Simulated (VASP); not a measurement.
# Hf31CuO63 (a cell with a defect) in VASP: single point with PBE

Aim: the single point of Hf31CuO63 (a cell with a defect) with PBE.

Program: VASP 6.6.1. These are calculated values, not measurements. Logs are shortened: lines on timing, memory, paths and dates and some standing lists are left out, and cuts for length are marked.

### Step 1. The cell of the first run

The cell holds a defect, 95 atoms: a = 10.323 Å, b = 10.425 Å, c = 10.705 Å, α = 90.00°, β = 99.66°, γ = 90.00°.

### Step 2. Single point, PBE

INCAR

```
ALGO = Normal ; EDIFF = 1E-6
ENCUT = 520 ; GGA = PE
GGA_COMPAT = False ; ISIF = 2
ISMEAR = 0 ; LASPH = True
LCHARG = True ; LELF = True
LREAL = Auto ; LVHAR = True
LWAVE = False ; NBANDS = 402
NELECT = 698.0 ; NELM = 120
PREC = Accurate ; SIGMA = 0.01
```

KPOINTS

```
k-points
0
Gamma
  1 1 1
```

POSCAR

```
Hf31CuO63
1.0
   10.3232443400      0.0000000000     -0.0100672100
    0.0000000000     10.4249879500      0.0000000000
   -1.7858212400      0.0000000000     10.5551946600
Hf O Cu
31 63 1
Direct
    0.1388948512      0.2276373538      0.3526087411
    0.3633474580      0.4773346522      0.3970092331
    0.3620080864      0.2717898464      0.1441434915
    0.1405321299      0.0208516785      0.1039676273
    0.1359287472      0.2315799448      0.8527800766
    0.3632301022      0.4799416273      0.8947127709
    0.3624517902      0.2708496982      0.6468138273
    0.1305850849      0.0264277742      0.6026806280
    0.1382851667      0.7266514787      0.3542260140
    0.3622886910      0.9766084138      0.3948188217
    0.3640271057      0.7688019910      0.1463235056
    0.1364580535      0.5192630103      0.1036218105
    0.1347598293      0.7281719925      0.8565944370
    0.3642811364      0.9780587496      0.8948840277
    0.3418638237      0.7805471944      0.6421077213
    0.1362766568      0.5218480546      0.6046961251
    0.6380406764      0.2227524725      0.3517859036
    0.8635832991      0.4745030393      0.3949868506
    0.8651241669      0.2724776367      0.1423126068
    0.6396951790      0.0216329351      0.1062972847
    0.6362503504      0.2289367510      0.8525649790
    0.8566100198      0.4834175517      0.8885025906
    0.8582766732      0.2739129073      0.6401925101
    0.6364618326      0.0195531313      0.6057163939
    0.6396806641      0.7250868032      0.3597750924
    0.8612329370      0.9763329418      0.3992648310
    0.8661381183      0.7729042198      0.1517296581
    0.6379250497      0.5194091482      0.1049017834
    0.6468691633      0.7377529036      0.8714625741
    0.8651600459      0.9832197169      0.8963996249
    0.8562378009      0.7657683794      0.6503574216
    0.2307392351      0.3725370858      0.4885639072
    0.2770149039      0.1202235695      0.2609947388
    0.2782691198      0.1270028785      0.0097817192
    0.2253326910      0.3768035623      0.2374649765
    0.0356174103      0.1629696478      0.1740009596
    0.4669688736      0.4123860657      0.0713561159
    0.4706777718      0.3403369839      0.3240765707
    0.0300442414      0.0880576040      0.4245549540
    0.2238743771      0.3715646700      0.9874317981
    0.2749814361      0.1234663541      0.7611567958
    0.2743433283      0.1281381583      0.5111153049
    0.2248102692      0.3808297497      0.7383970367
    0.0314265772      0.1665880736      0.6752655889
    0.4682988478      0.4201087013      0.5797404848
    0.4653329752      0.3345208096      0.8250879407
    0.0344038888      0.0886958478      0.9250355926
    0.2199557095      0.8743537892      0.4881251291
    0.2772437835      0.6194051810      0.2640782194
    0.2741490595      0.6272021282      0.0121302859
    0.2270910026      0.8768475743      0.2379222989
    0.0345648182      0.6624220639      0.1768577225
    0.4718013466      0.9054402969      0.0691791839
    0.4684916910      0.8345782818      0.3239734479
    0.0340339528      0.5870139826      0.4266365933
    0.2269461865      0.8713991059      0.9870235397
    0.2763034975      0.6257322071      0.7607614748
    0.2758214770      0.6318582949      0.5140366199
    0.2209167975      0.8827800607      0.7372608611
    0.0305899179      0.6620324951      0.6774229468
    0.4678634147      0.9013785771      0.5723035789
    0.4673768184      0.8280211714      0.8119020609
    0.0305041718      0.5883920892      0.9254408071
    0.7368924827      0.3547612685      0.4749700866
    0.7757008676      0.1195799497      0.2616058913
    0.7747363063      0.1293762391      0.0119647782
    0.7261556880      0.3770609414      0.2304010385
    0.5307530782      0.1608013324      0.1725540826
    0.9650079235      0.4144283045      0.0702356709
    0.9707106128      0.3375950463      0.3206153486
    0.5315579923      0.0835389229      0.4252870262
    0.7238519451      0.3736756108      0.9791855631
    0.7745633113      0.1263123832      0.7616168334
    0.7732744091      0.1185840843      0.5135507058
    0.7235476072      0.3916694137      0.7217342707
    0.5313748613      0.1619859364      0.6732326400
    0.9715943796      0.4105721030      0.5726606696
    0.9615115896      0.3394909029      0.8220109657
    0.5356826582      0.0830048506      0.9226763575
    0.7254067693      0.8625695779      0.4930447455
    0.7761137601      0.6215054613      0.2688365316
    0.7748348851      0.6305045805      0.0209444891
    0.7243165528      0.8771628530      0.2426907930
    0.5316050492      0.6545847587      0.1826804747
    0.9692603204      0.9140245478      0.0757364077
    0.9691928063      0.8365702324      0.3272513679
    0.5303498759      0.5961272738      0.4484720586
    0.7297520062      0.8746058837      0.9952347020
    0.7665677426      0.6389115959      0.7741529103
    0.7697606466      0.6128277009      0.5206311141
    0.7214560709      0.8826843118      0.7431932917
    0.9646935820      0.9119827301      0.5776638808
    0.9659028228      0.8381354697      0.8259969729
    0.5336640123      0.5894237980      0.9203668746
    0.6300160195      0.5007719828      0.5790949375
```

Potentials or basis: VASP PAW PBE potentials, release 64 (Hf_pv, O, Cu).

Command:

```sh
cat potpaw_PBE.64/Hf_pv/POTCAR potpaw_PBE.64/O/POTCAR potpaw_PBE.64/Cu/POTCAR > POTCAR
mpirun -np 1 vasp_gam > vasp.out
```

OUTCAR:

```text
EDIFF = 1E-6
   ENCUT = 520
   GGA = PE
   ISIF = 2
   ISMEAR = 0
   LASPH = True
   LREAL = Auto
   NELECT = 698.0
   NELM = 120
   PREC = Accurate

 ion  position               nearest neighbor table
   1  0.139  0.228  0.353-  70 2.06  39 2.06  36 2.14  33 2.17  32 2.20  35 2.26  42 2.26  19 3.34
                             8 3.41   4 3.43   2 3.46  10 3.47   3 3.50   7 3.61
   2  0.363  0.477  0.397-  38 2.04  32 2.12  87 2.12  49 2.14  45 2.16  35 2.29  58 2.32  95 3.10
                             7 3.43   3 3.45   1 3.46   9 3.46  16 3.52  12 3.62
   3  0.362  0.272  0.144-  37 2.05  68 2.07  35 2.16  34 2.16  38 2.18  40 2.26  33 2.28  17 3.35
                             6 3.44   2 3.45   4 3.45  12 3.45   1 3.50   5 3.59
   4  0.141  0.021  0.104-  36 2.05  85 2.07  47 2.16  51 2.16  34 2.18  33 2.26  56 2.27  30 3.32
                             1 3.43   3 3.45   5 3.47  11 3.48  14 3.50  10 3.57
   5  0.136  0.232  0.853-  47 2.05  78 2.10  44 2.13  40 2.14  41 2.18  43 2.27  34 2.31  23 3.38
                             8 3.42   4 3.47   6 3.47   7 3.50  14 3.52   3 3.59
   6  0.363  0.480  0.895-  46 2.06  94 2.08  37 2.13  57 2.18  40 2.19  43 2.26  50 2.27  28 3.34
                             7 3.43   3 3.44   5 3.47  13 3.48  12 3.52  16 3.59
   7  0.362  0.271  0.647-  76 2.06  45 2.10  46 2.13  42 2.17  43 2.18  41 2.25  32 2.25  21 3.31
                             6 3.43   2 3.43   8 3.47  16 3.49   5 3.50   1 3.61
   8  0.131  0.026  0.603-  44 2.01  92 2.07  39 2.11  59 2.18  42 2.19  48 2.29  41 2.30  26 3.27
                            15 3.35   1 3.41   5 3.42   7 3.47  10 3.57  14 3.65
   9  0.138  0.727  0.354-  55 2.04  86 2.07  52 2.13  49 2.17  48 2.18  58 2.26  51 2.29  27 3.28
[... 25 lines left out ...]
  22  0.857  0.483  0.889-  78 2.05  63 2.08  72 2.14  89 2.15  69 2.20  75 2.27  82 2.34  12 3.40
                            29 3.41  23 3.44  21 3.47  19 3.49  28 3.52
  23  0.858  0.274  0.640-  77 2.05  44 2.09  75 2.15  64 2.16  78 2.17  74 2.20  73 2.28  95 3.33
                            18 3.36   5 3.38  22 3.44  24 3.48  21 3.52  17 3.55
  24  0.636  0.020  0.606-  76 2.04  61 2.11  74 2.12  91 2.13  71 2.16  73 2.29  80 2.31  10 3.34
                            21 3.43  17 3.45  31 3.47  23 3.48  26 3.49  30 3.60
  25  0.640  0.725  0.360-  87 2.08  54 2.08  80 2.11  81 2.13  84 2.16  83 2.28  90 2.32  95 3.33
                            11 3.37  26 3.46  18 3.47  28 3.47  27 3.52  31 3.54
  26  0.861  0.976  0.399-  86 2.06  39 2.08  92 2.13  65 2.18  80 2.20  74 2.21  83 2.25   8 3.27
                            27 3.40  17 3.43  25 3.46  31 3.48  24 3.49  20 3.59
  27  0.866  0.773  0.152-  85 2.06  52 2.07  86 2.11  82 2.15  83 2.18  88 2.26  81 2.31   9 3.28
                            26 3.40  29 3.46  20 3.47  30 3.50  28 3.52  25 3.52
  28  0.638  0.519  0.105-  84 2.05  37 2.07  67 2.10  82 2.14  94 2.21  72 2.30  81 2.33   6 3.34
                            29 3.39  19 3.46  25 3.47  22 3.52  27 3.52  18 3.59
  29  0.647  0.738  0.871-  89 2.03  88 2.04  94 2.06  62 2.08  82 2.20  91 2.26  30 3.39  28 3.39
                            22 3.41  27 3.46  31 3.48  15 3.68
  30  0.865  0.983  0.896-  47 2.04  93 2.05  85 2.16  73 2.17  88 2.20  66 2.26  91 2.27   4 3.32
                            29 3.39  21 3.46  31 3.46  27 3.50  20 3.52  24 3.60
  31  0.856  0.766  0.650-  60 2.08  92 2.12  93 2.16  89 2.18  90 2.20  91 2.21  80 2.22  13 3.34
                            30 3.46  24 3.47  29 3.48  26 3.48  25 3.54
  32  0.231  0.373  0.489-   2 2.12   1 2.20   7 2.25  16 2.31
  33  0.277  0.120  0.261-  10 2.16   1 2.17   4 2.26   3 2.28
  34  0.278  0.127  0.010-   3 2.16   4 2.18  14 2.25   5 2.31
  35  0.225  0.377  0.237-  12 2.16   3 2.16   1 2.26   2 2.29
  36  0.036  0.163  0.174-   4 2.05  19 2.08   1 2.14
  37  0.467  0.412  0.071-   3 2.05  28 2.07   6 2.13
  38  0.471  0.340  0.324-   2 2.04  17 2.10   3 2.18
  39  0.030  0.088  0.425-   1 2.06  26 2.08   8 2.11
  40  0.224  0.372  0.987-   5 2.14   6 2.19  12 2.26   3 2.26
  41  0.275  0.123  0.761-  14 2.18   5 2.18   7 2.25   8 2.30
  42  0.274  0.128  0.511-   7 2.17   8 2.19   1 2.26  10 2.29
  43  0.225  0.381  0.738-  16 2.15   7 2.18   6 2.26   5 2.27
  44  0.031  0.167  0.675-   8 2.01  23 2.09   5 2.13
[... 37 lines left out ...]
  82  0.775  0.631  0.021-  28 2.14  27 2.15  29 2.20  22 2.34
  83  0.724  0.877  0.243-  20 2.18  27 2.18  26 2.25  25 2.28
[... 308 lines left out ...]
   NELM   =    120;   NELMIN=  2; NELMDL= -5     # of ELM steps
   EDIFF  = 0.1E-05   stopping-criterion for ELM
   LREAL  =      T    real-space projection
   EDIFFG = 0.1E-04   stopping-criterion for IOM
   NSW    =      0    number of steps for IOM
   IBRION =     -1    ionic relax: 0-MD 1-quasi-New 2-CG
   NFREE  =      0    steps in history (QN), initial steepest desc. (CG)
   ISIF   =      2    stress and relaxation
   ISYM   =      2    0-nonsym 1-usesym 2-fastsym
   POTIM  = 0.5000    time-step for ionic-motion
   TEBEG  =    0.0;   TEEND  =   0.0 temperature during run
   PSTRESS=    0.0 pullay stress
   NELECT =     698.0000    total number of electrons
   NUPDOWN=      -1.0000    fix difference up-down
   EMIN   =  10.00;   EMAX   =-10.00  energy-range for DOS
   EFERMI =   0.00;   METHOD = LEGACY
   ISMEAR =     0;   SIGMA  =   0.01  broadening in eV -4-tet -1-fermi 0-gaus
   EFERMI_NEDOS =   21; number of points for ismear=-14 and -15
   IALGO  =     38    algorithm
   IMIX   =      4    mixing-type and parameters
     AMIX     =   0.40;   BMIX     =  1.00
     AMIX_MAG =   1.60;   BMIX_MAG =  1.00
  volume/ion in A,a.u.               =      11.96        80.68
  Fermi-wavevector in a.u.,A,eV,Ry     =   1.391867  2.630248 26.358496  1.937295
  Thomas-Fermi vector in A             =   2.515665
   LORBIT       =      0    0 simple, 1 ext, 2 COOP (PROOUT), +10 PAW based schemes
   GGA     = PE    functional components
   LHFCALC =     F    Hartree Fock is set to
   AEXX    =    0.0000 exact exchange contribution
   IVDW    =     0    specifies the selected vdW correction
   LEPSILON=     F    determine dielectric tensor
   LRPA    =     F    only Hartree local field effects (RPA)
 non-spin polarized calculation
 Gauss-broadening in eV      SIGMA  =   0.01
  energy-cutoff  :      520.00
  volume of cell :     1135.76
 maximum number of plane-waves:     15281
 NGX is ok and might be reduce to    80
   NGX = 39   NGY = 39   NGZ = 39

 number of electron     698.0000029 magnetization

 Free energy of the ion-electron system (eV)
  ---------------------------------------------------
  ext. energy  EPLUGINS =         0.00000000
  ---------------------------------------------------
  free energy    TOTEN  =      -956.60480742 eV

  energy without entropy =     -956.60480742  energy(sigma->0) =     -956.60480742

 E-fermi :   2.9614     XC(G=0): -11.1957

 val. band max:        2.8591975294   @ k =   0.0000   0.0000   0.0000
 cond. band min:       3.6146416158   @ k =   0.0000   0.0000   0.0000
 fundamental gap:      0.7554440865
 Fermi energy:         2.9614444272

 k-point     1 :       0.0000    0.0000    0.0000
  band No.  band energies     occupation
      1     -27.0173      2.00000
      2     -26.9019      2.00000
      3     -26.8582      2.00000
      4     -26.8438      2.00000
      5     -26.8282      2.00000
      6     -26.8147      2.00000
[... 353 lines left out ...]
    360       7.5317      0.00000
    361       7.5846      0.00000
 [bands above 361 left out]

------------------------ aborting loop because EDIFF is reached ----------------------------------------

  FORCE on cell =-STRESS in cart. coord.  units (eV):
  Direction    XX          YY          ZZ          XY          YZ          ZX
  --------------------------------------------------------------------------------------
  -------------------------------------------------------------------------------------
  Total      -29.9678813    -34.0510916    -28.0025107     -1.1528518      5.3134183     -1.0921402
  in kB      -42.2746741    -48.0347204    -39.5021924     -1.6262890      7.4954590     -1.5406452
  external PRESSURE =     -43.2705290 kB  Pullay stress =       0.0000000 kB

 VOLUME and BASIS-vectors are now :
 -----------------------------------------------------------------------------
  energy-cutoff  :      520.00
  volume of cell :     1135.76
      direct lattice vectors                 reciprocal lattice vectors
    10.323244340  0.000000000 -0.010067210     0.096884757  0.000000000  0.016391821
     0.000000000 10.424987950  0.000000000     0.000000000  0.095923372  0.000000000
    -1.785821240  0.000000000 10.555194660     0.000092406  0.000000000  0.094755715

 POSITION                                       TOTAL-FORCE (eV/Angst)
 -----------------------------------------------------------------------------------
      0.80415      2.37312      3.72046        -0.068067     -0.009670     -0.065989
      3.04194      4.97621      4.18685         0.038036     -0.023288      0.080060
      3.47968      2.83341      1.51782         0.063471      0.020882      0.039723
      1.26508      0.21738      1.09598        -0.066342      0.015060     -0.061757
     -0.11969      2.41422      8.99989        -0.058792     -0.018071     -0.069614
      2.15192      5.00339      9.44021         0.064680     -0.033937      0.062671
[... 87 lines left out ...]
      3.86553      6.14474      9.70928         0.005685     -0.011657      0.041185
      5.46965      5.22054      6.10612         0.066676     -0.014649      0.045111
 -----------------------------------------------------------------------------------
    total drift:                               -0.017116      0.013963     -0.003406

  FREE ENERGIE OF THE ION-ELECTRON SYSTEM (eV)
  ---------------------------------------------------
  free  energy   TOTEN  =      -956.6048074151 eV

  energy  without entropy=     -956.6048074151  energy(sigma->0) =     -956.60480742
```

Run time: 42 min. Hardware: 1 thread of Intel Xeon 8259CL, shared host; peak memory 1.1 GiB.

What came out:

- Free energy: -956.6048 eV
- Largest force: 0.265 eV/Å

Forces on the atoms (eV/Å):
```
Hf  -0.068 -0.010 -0.066
Hf   0.038 -0.023  0.080
Hf   0.063  0.021  0.040
Hf  -0.066  0.015 -0.062
Hf  -0.059 -0.018 -0.070
Hf   0.065 -0.034  0.063
Hf   0.058  0.022  0.079
Hf  -0.066  0.013 -0.055
Hf  -0.067 -0.028 -0.051
Hf   0.067 -0.016  0.042
Hf   0.060  0.005  0.062
Hf  -0.067  0.019 -0.073
Hf  -0.079 -0.024 -0.053
Hf   0.039 -0.001  0.068
Hf  -0.064  0.085  0.023
Hf  -0.076  0.012 -0.056
Hf  -0.023  0.006 -0.040
Hf   0.042 -0.041  0.069
Hf   0.049  0.036  0.060
Hf  -0.037  0.003 -0.067
Hf  -0.065 -0.026 -0.041
Hf   0.044 -0.027  0.045
Hf   0.051  0.046  0.046
Hf  -0.029  0.025 -0.052
Hf  -0.037  0.005 -0.046
Hf   0.049 -0.013  0.071
Hf   0.043  0.009  0.040
Hf  -0.041  0.012 -0.048
Hf   0.038 -0.026  0.040
Hf   0.055 -0.034  0.054
Hf   0.042  0.019  0.080
O    0.059 -0.003 -0.018
O   -0.050 -0.005  0.012
O   -0.040 -0.001  0.022
O    0.048 -0.005 -0.016
O    0.020  0.006  0.035
O   -0.025  0.005 -0.032
O   -0.029 -0.015 -0.025
O    0.027 -0.012  0.049
O    0.039 -0.005 -0.008
O   -0.041  0.000  0.007
O   -0.051  0.007  0.005
O    0.040  0.006 -0.013
O    0.027 -0.010  0.034
O   -0.224 -0.110 -0.087
O   -0.006 -0.003 -0.045
O    0.009 -0.004  0.037
O    0.065 -0.030  0.016
O   -0.044  0.002  0.019
O   -0.040  0.009  0.014
O    0.049  0.008 -0.007
O    0.016  0.013  0.044
O   -0.028  0.020 -0.024
O   -0.026 -0.006 -0.031
O    0.026 -0.006  0.036
O    0.045  0.003 -0.009
O   -0.037  0.006 -0.006
O   -0.049  0.022  0.012
O    0.074 -0.007 -0.028
O    0.018  0.005  0.037
O   -0.042  0.022 -0.032
O   -0.023 -0.004 -0.033
O    0.027  0.002  0.034
O    0.092 -0.060 -0.058
O   -0.071 -0.013  0.014
O   -0.037  0.004  0.015
O    0.048  0.016 -0.029
O    0.024  0.006  0.042
O   -0.009 -0.007 -0.010
O   -0.015 -0.020 -0.033
O    0.008 -0.008  0.033
O    0.044 -0.005 -0.026
O   -0.049  0.003  0.014
O   -0.046 -0.024 -0.002
O    0.130 -0.102  0.091
O    0.016  0.002  0.034
O   -0.017  0.022 -0.039
O   -0.008 -0.002 -0.037
O   -0.002 -0.008  0.035
O    0.037 -0.024 -0.013
O   -0.053 -0.002  0.032
O   -0.072  0.030  0.007
O    0.058  0.002 -0.008
O    0.024  0.018  0.025
O   -0.003  0.013 -0.028
O   -0.023 -0.014 -0.047
O   -0.061  0.084 -0.164
O    0.028  0.001 -0.008
O    0.003  0.048  0.058
O    0.072  0.085 -0.076
O    0.036  0.014 -0.017
O   -0.007  0.025 -0.050
O   -0.008 -0.002 -0.022
O    0.006 -0.012  0.041
Cu   0.067 -0.015  0.045
```

Levels at points of the mesh, in eV from the Fermi level:
| k point | band 347 | band 348 | band 349 | band 350 | band 351 | band 352 |
| --- | --- | --- | --- | --- | --- | --- |
| (0.00, 0.00, 0.00) | -0.25 | -0.24 | -0.10 | 0.65 | 3.69 | 3.94 |

Caveat: the k points lie up to 0.62 Å⁻¹ apart; the cell carries a net charge on a neutralising background, which shifts energy and pressure; the cell is charged against a uniform background, so pressure and absolute levels hang on convention; spin-orbit coupling is left out, which moves the levels of the heavy elements.
